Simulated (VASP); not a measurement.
CSO, 3 atoms in the cell. Symmetry: Cm, No. 8, monoclinic system. Conventional cell: a = 5.201 Å, b = 7.256 Å, c = 4.245 Å, α = 90.00°, β = 102.67°, γ = 90.00°. Around S (site symmetry m) lie 1 C at 1.56 Å. O (site symmetry m) is surrounded by 1 C at 1.18 Å. C (site symmetry m) is surrounded by 1 O at 1.18 Å. The cell comes from a database or a generator and needn't be the stable form of this composition.

* Program: VASP 6.6.1
* Task: single point
* Functional: PBE
* Potentials or basis: VASP PAW PBE potentials, release 64 (S, O, C)
* Cutoff: 520 eV
* k mesh: 7 × 7 × 7
* Occupations: fermi-dirac, width 0.05 eV
* Spin: no spin polarisation
* Further INCAR settings: ALGO = Normal; EDIFF = 1e-07; NBANDS = 15

Potentials or basis: VASP PAW PBE potentials, release 64 (S, O, C).

Command:

```console
$ cat potpaw_PBE.64/S/POTCAR potpaw_PBE.64/O/POTCAR potpaw_PBE.64/C/POTCAR > POTCAR
$ mpirun -np 1 vasp_std > vasp.out
```

Hardware: 1 thread of AMD EPYC 7R43 64-Core Processor (Zen 3) (shared host).

Question: Estimate the wall time of this run.

Answer: It took 2.6 min on 1 thread of AMD EPYC 7R43 64-Core Processor (Zen 3), on a shared host, peak memory 0.22 GiB. Counts: scf iterations 15, k points 100.
